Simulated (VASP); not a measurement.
# HoPaO4 (Cmmm) in VASP: single point with LDA+U

Aim: the single point of HoPaO4 with LDA+U.

Program: VASP 6.6.1. These are calculated values, not measurements. Logs are shortened: lines on timing, memory, paths and dates and some standing lists are left out, and cuts for length are marked.

## (1) The cell of the first run

The typed cell holds 6 atoms: a = 3.738 Å, b = 3.738 Å, c = 5.277 Å, α = 90.00°, β = 90.00°, γ = 90.01°.

## (2) Single point, LDA+U, collinear spin, ferromagnetic start

File INCAR:

```
ALGO = Normal ; EDIFF = 1E-7
ENCUT = 520 ; GGA = CA
ISIF = 2 ; ISMEAR = 0
ISPIN = 2 ; LASPH = T
LCHARG = T ; LDAU = T
LDAUJ = 0.5 0 0 ; LDAUL = 3 -1 -1
LDAUPRINT = 1 ; LDAUTYPE = 1
LDAUU = 3 0 0 ; LELF = T
LMAXMIX = 6 ; LORBIT = 11
LREAL = F ; LVHAR = T
LWAVE = F ; MAGMOM = 4.29 0.01 0.01 0.01 0.01 0
NBANDS = 42 ; NELM = 150
PREC = Accurate ; SIGMA = 0.05
```

File KPOINTS:

```
k-points
0
Gamma
  5 5 4
```

File POSCAR:

```
HoPaO4
1.0
    3.7376599779     -0.0003442308      0.0000000000
   -0.0003442308      3.7376599779      0.0000000000
    0.0000000000      0.0000000000      5.2768265949
Ho O Pa
1 4 1
Direct
    0.0000000000      0.0000000000      0.0000000000
    0.5000000000      0.0000000000      0.7416474337
    0.0000000000      0.5000000000      0.2583525663
    0.5000000000      0.0000000000      0.2583525663
    0.0000000000      0.5000000000      0.7416474337
    0.5000000000      0.5000000000      0.5000000000
```

Potentials or basis: VASP PAW PBE potentials, release 64 (Ho, O, Pa).

Run with:

```sh
> cat potpaw_PBE.64/Ho/POTCAR potpaw_PBE.64/O/POTCAR potpaw_PBE.64/Pa/POTCAR > POTCAR
> mpirun -np 1 vasp_std > vasp.out
```

OUTCAR:

```text
EDIFF = 1E-7
   ENCUT = 520
   GGA = CA
   ISIF = 2
   ISMEAR = 0
   ISPIN = 2
   LASPH = T
   LORBIT = 11
   LREAL = F
   NELM = 150
   PREC = Accurate

 ion  position               nearest neighbor table
   1  0.000  0.000  0.000-   2 2.31   3 2.31   4 2.31   5 2.31   3 2.31   5 2.31   2 2.31   4 2.31
                             6 3.73   6 3.73   6 3.73   6 3.73   6 3.73   6 3.73   6 3.73   6 3.73
   2  0.500  0.000  0.742-   6 2.26   6 2.26   1 2.31   1 2.31
   3  0.000  0.500  0.258-   6 2.26   6 2.26   1 2.31   1 2.31
   4  0.500  0.000  0.258-   6 2.26   6 2.26   1 2.31   1 2.31
   5  0.000  0.500  0.742-   6 2.26   6 2.26   1 2.31   1 2.31
   6  0.500  0.500  0.500-   2 2.26   3 2.26   4 2.26   5 2.26   2 2.26   4 2.26   3 2.26   5 2.26
                             1 3.73   1 3.73   1 3.73   1 3.73   1 3.73   1 3.73   1 3.73   1 3.73

  LATTYP: Found a base centered orthorhombic cell.
 ALAT       =     5.2853626164
 B/A-ratio  =     1.0001842129
 C/A-ratio  =     0.9983849696

  Lattice vectors:

 A1 = (   3.7376599779,  -0.0003442308,   0.0000000000)
 A2 = (  -0.0003442308,   3.7376599779,   0.0000000000)
 A3 = (   0.0000000000,   0.0000000000,   5.2768265949)

Analysis of symmetry for initial positions (statically):
=====================================================================
 Subroutine PRICEL returns:
 Original cell was already a primitive cell.

 Routine SETGRP: Setting up the symmetry group for a
 base centered orthorhombic supercell.

 Subroutine GETGRP returns: Found  8 space group operations
 (whereof  8 operations were pure point group operations)
 out of a pool of  8 trial point group operations.

The static configuration has the point symmetry D_2h.

Analysis of symmetry for dynamics (positions and initial velocities):
=====================================================================
 Subroutine PRICEL returns:
 Original cell was already a primitive cell.

 Routine SETGRP: Setting up the symmetry group for a
 base centered orthorhombic supercell.

 Subroutine GETGRP returns: Found  8 space group operations
 (whereof  8 operations were pure point group operations)
 out of a pool of  8 trial point group operations.

The dynamic configuration has the point symmetry D_2h.

Analysis of structural, dynamic, and magnetic symmetry:
=====================================================================
 Subroutine PRICEL returns:
 Original cell was already a primitive cell.

 Routine SETGRP: Setting up the symmetry group for a
 base centered orthorhombic supercell.

 Subroutine GETGRP returns: Found  8 space group operations
 (whereof  8 operations were pure point group operations)
 out of a pool of  8 trial point group operations.

The overall configuration has the point symmetry D_2h.

 Subroutine INISYM returns: Found  8 space group operations
 (whereof  8 operations are pure point group operations),
 and found     1 'primitive' translations

----------------------------------------------------------------------------------------
[... 155 lines left out ...]
  0.0000  0.0000 -0.0000  0.0000 -0.0004  0.0000  0.9958

spin component  2

  0.3858  0.0000 -0.4753  0.0000  0.0000  0.0000  0.0001
  0.0000  0.0106  0.0000 -0.0000  0.0000  0.0000  0.0000
 -0.4753  0.0000  0.6201  0.0000  0.0001  0.0000 -0.0000
  0.0000 -0.0000  0.0000  0.0199  0.0000 -0.0000  0.0000
  0.0000  0.0000  0.0001  0.0000  0.6201  0.0000  0.4753
  0.0000  0.0000  0.0000 -0.0000  0.0000  1.0085  0.0000
  0.0001  0.0000 -0.0000  0.0000  0.4753  0.0000  0.3858

 occupancies and eigenvectors

  o =  0.0106  v =  0.0000  0.0000  0.0000  0.0000  0.0000  0.0000  0.0000  0.0000 -1.0000  0.0000 -0.0001 -0.0000  0.0000  0.0000      0.0000  0.0000  0.0000  0.0000  0.0000  0.0000  0.0000  0.0000  0.0000  0.0000  0.0000  0.0000  0.0000  0.0000
  o =  0.0134  v =  0.0000  0.0000  0.0000  0.0000  0.0000  0.0000  0.0000  0.5566 -0.0000  0.4361  0.0000  0.4361 -0.0000 -0.5566      0.0000  0.0000  0.0000  0.0000  0.0000  0.0000  0.0000  0.0000  0.0000  0.0000  0.0000  0.0000  0.0000  0.0000
  o =  0.0134  v =  0.0000  0.0000  0.0000  0.0000  0.0000  0.0000  0.0000  0.5566  0.0000  0.4361 -0.0000 -0.4361  0.0000  0.5566      0.0000  0.0000  0.0000  0.0000  0.0000  0.0000  0.0000  0.0000  0.0000  0.0000  0.0000  0.0000  0.0000  0.0000
  o =  0.0199  v =  0.0000  0.0000  0.0000  0.0000  0.0000  0.0000  0.0000  0.0000 -0.0001  0.0000  1.0000 -0.0000 -0.0000  0.0000      0.0000  0.0000  0.0000  0.0000  0.0000  0.0000  0.0000  0.0000  0.0000  0.0000  0.0000  0.0000  0.0000  0.0000
  o =  0.9924  v =  0.0000  0.0000  0.0000  0.0000  0.0000  0.0000  0.0000  0.4361 -0.0000 -0.5566 -0.0000  0.5566  0.0000  0.4361      0.0000  0.0000  0.0000  0.0000  0.0000  0.0000  0.0000  0.0000  0.0000  0.0000  0.0000  0.0000  0.0000  0.0000
  o =  0.9924  v =  0.0000  0.0000  0.0000  0.0000  0.0000  0.0000  0.0000 -0.4361  0.0000  0.5566 -0.0000  0.5566  0.0000  0.4361      0.0000  0.0000  0.0000  0.0000  0.0000  0.0000  0.0000  0.0000  0.0000  0.0000  0.0000  0.0000  0.0000  0.0000
  o =  0.9957  v =  0.6528  0.0000 -0.2718  0.0000 -0.2718 -0.0000 -0.6528  0.0000  0.0000  0.0000  0.0000  0.0000  0.0000  0.0000      0.0000  0.0000  0.0000  0.0000  0.0000  0.0000  0.0000  0.0000  0.0000  0.0000  0.0000  0.0000  0.0000  0.0000
  o =  0.9957  v = -0.6496  0.0000  0.2792  0.0000 -0.2792 -0.0000 -0.6496  0.0000  0.0000  0.0000  0.0000  0.0000  0.0000  0.0000      0.0000  0.0000  0.0000  0.0000  0.0000  0.0000  0.0000  0.0000  0.0000  0.0000  0.0000  0.0000  0.0000  0.0000
  o =  0.9964  v =  0.0000  1.0000  0.0000 -0.0010  0.0000 -0.0000  0.0000  0.0000  0.0000  0.0000  0.0000  0.0000  0.0000  0.0000      0.0000  0.0000  0.0000  0.0000  0.0000  0.0000  0.0000  0.0000  0.0000  0.0000  0.0000  0.0000  0.0000  0.0000
  o =  0.9967  v = -0.2792 -0.0000 -0.6496 -0.0000  0.6496  0.0000 -0.2792  0.0000  0.0000  0.0000  0.0000  0.0000  0.0000  0.0000      0.0000  0.0000  0.0000  0.0000  0.0000  0.0000  0.0000  0.0000  0.0000  0.0000  0.0000  0.0000  0.0000  0.0000
  o =  0.9967  v = -0.2718  0.0000 -0.6528  0.0000 -0.6528 -0.0000  0.2718  0.0000  0.0000  0.0000  0.0000  0.0000  0.0000  0.0000      0.0000  0.0000  0.0000  0.0000  0.0000  0.0000  0.0000  0.0000  0.0000  0.0000  0.0000  0.0000  0.0000  0.0000
  o =  0.9973  v = -0.0000 -0.0010 -0.0000 -1.0000 -0.0000  0.0000  0.0000  0.0000  0.0000  0.0000  0.0000  0.0000  0.0000  0.0000      0.0000  0.0000  0.0000  0.0000  0.0000  0.0000  0.0000  0.0000  0.0000  0.0000  0.0000  0.0000  0.0000  0.0000
  o =  1.0085  v =  0.0000  0.0000  0.0000  0.0000  0.0000  0.0000  0.0000  0.0000 -0.0000  0.0000 -0.0000 -0.0000 -1.0000  0.0000      0.0000  0.0000  0.0000  0.0000  0.0000  0.0000  0.0000  0.0000  0.0000  0.0000  0.0000  0.0000  0.0000  0.0000
  o =  1.0107  v =  0.0000  0.0000 -0.0000  0.0000  0.0000  1.0000  0.0000  0.0000  0.0000  0.0000  0.0000  0.0000  0.0000  0.0000      0.0000  0.0000  0.0000  0.0000  0.0000  0.0000  0.0000  0.0000  0.0000  0.0000  0.0000  0.0000  0.0000  0.0000

 number of electron      57.9999995 magnetization       4.0000016

 Free energy of the ion-electron system (eV)
  ---------------------------------------------------
  ext. energy  EPLUGINS =         0.00000000
  ---------------------------------------------------
  free energy    TOTEN  =       -62.63910763 eV

  energy without entropy =      -62.63910763  energy(sigma->0) =      -62.63910763

 E-fermi :   5.8480     XC(G=0): -12.3026

 val. band max:        5.5710801216   @ k =  -0.4000   0.4000   0.0000
 cond. band min:       7.2839085475   @ k =   0.4000   0.4000   0.5000
 fundamental gap:      1.7128284259
 Fermi energy:         5.8480493713

 spin component 1

 k-point     1 :       0.0000    0.0000    0.0000
  band No.  band energies     occupation
      1     -41.2324      1.00000
      2     -34.6653      1.00000
      3     -16.8747      1.00000
      4     -16.1659      1.00000
      5     -16.1658      1.00000
      6     -13.4955      1.00000
[... 2105 lines left out ...]
     40      11.6129      0.00000
     41      12.2855      0.00000

 [... further k-points ...]

 [bands above 41 left out]

------------------------ aborting loop because EDIFF is reached ----------------------------------------

  FORCE on cell =-STRESS in cart. coord.  units (eV):
  Direction    XX          YY          ZZ          XY          YZ          ZX
  --------------------------------------------------------------------------------------
  -------------------------------------------------------------------------------------
  Total        0.9752770      0.9752770      0.7785378      0.0133166      0.0000000      0.0000000
  in kB       21.1965975     21.1965975     16.9206829      0.2894230      0.0000000      0.0000000
  external PRESSURE =      19.7712927 kB  Pullay stress =       0.0000000 kB

 VOLUME and BASIS-vectors are now :
 -----------------------------------------------------------------------------
  energy-cutoff  :      520.00
  volume of cell :       73.72
      direct lattice vectors                 reciprocal lattice vectors
     3.737659978 -0.000344231  0.000000000     0.267547079  0.000024641  0.000000000
    -0.000344231  3.737659978  0.000000000     0.000024641  0.267547079  0.000000000
     0.000000000  0.000000000  5.276826595     0.000000000  0.000000000  0.189507838

 POSITION                                       TOTAL-FORCE (eV/Angst)
 -----------------------------------------------------------------------------------
      0.00000      0.00000      0.00000         0.000000     -0.000000      0.000000
      1.86883     -0.00017      3.91354        -0.000000     -0.000000     -0.013041
     -0.00017      1.86883      1.36328         0.000000     -0.000000      0.013041
      1.86883     -0.00017      1.36328        -0.000000     -0.000000      0.013041
     -0.00017      1.86883      3.91354         0.000000      0.000000     -0.013041
      1.86866      1.86866      2.63841         0.000000     -0.000000      0.000000
 -----------------------------------------------------------------------------------
    total drift:                               -0.000000     -0.000000     -0.000000

  FREE ENERGIE OF THE ION-ELECTRON SYSTEM (eV)
  ---------------------------------------------------
  free  energy   TOTEN  =       -62.6391076276 eV

  energy  without entropy=      -62.6391076276  energy(sigma->0) =      -62.63910763

 total charge

# of ion       s       p       d       f       tot
--------------------------------------------------
    1        2.060   5.790   0.530  10.029  18.409
    2        1.559   3.490   0.000   0.000   5.049
    3        1.559   3.490   0.000   0.000   5.049
    4        1.559   3.490   0.000   0.000   5.049
    5        1.559   3.490   0.000   0.000   5.049
    6        2.179   6.141   1.297   1.453  11.070
--------------------------------------------------
tot         10.474  25.892   1.827  11.482  49.675

 magnetization (x)

# of ion       s       p       d       f       tot
--------------------------------------------------
    1        0.002  -0.026   0.016   3.937   3.928
    2       -0.000   0.003   0.000   0.000   0.002
    3       -0.000   0.003   0.000   0.000   0.002
    4       -0.000   0.003   0.000   0.000   0.002
    5       -0.000   0.003   0.000   0.000   0.002
    6        0.001   0.000  -0.001   0.002   0.002
--------------------------------------------------
tot          0.000  -0.015   0.015   3.938   3.939
```

Wall time 17 min (1 thread of Intel Xeon Platinum 8559C (Emerald Rapids), shared host); peak memory 0.27 GiB.

What came out:

```
Free energy                                           : -62.6391 eV
Pressure                                              : 2.0 GPa
Largest force                                         : 0.013 eV/Å
Band gap on the k mesh                                : 1.71 eV (least direct gap 1.78 eV)
Net moment                                            : 4.00 μB per cell
Site moments                                          : Ho +3.93; O +0.00; Pa +0.00 μB
Valence electrons inside the program's atomic spheres : Ho 18.41; O 5.05; Pa 11.07
```

Forces in eV/Å, atoms in the order of the input:
```
Ho   0.000  0.000  0.000
O    0.000  0.000 -0.013
O    0.000  0.000  0.013
O    0.000  0.000  0.013
O    0.000  0.000 -0.013
Pa   0.000  0.000  0.000
```

Eigenvalues of the final occupation matrices:
```tsv
site	spin	trace	eigenvalues
site 1 f	1	6.99	1.00 1.00 1.00 1.00 1.00 1.00 1.01
site 1 f	2	3.05	0.01 0.01 0.01 0.02 0.99 0.99 1.01
```

Caveat: the magnetic or orbital state may not be the lowest; the PAW data sets were made with another functional, which shifts forces and pressure a little; spin-orbit coupling is left out, which moves the levels of the heavy elements; an odd mesh through Γ misses points on the zone boundary, where band edges can lie.
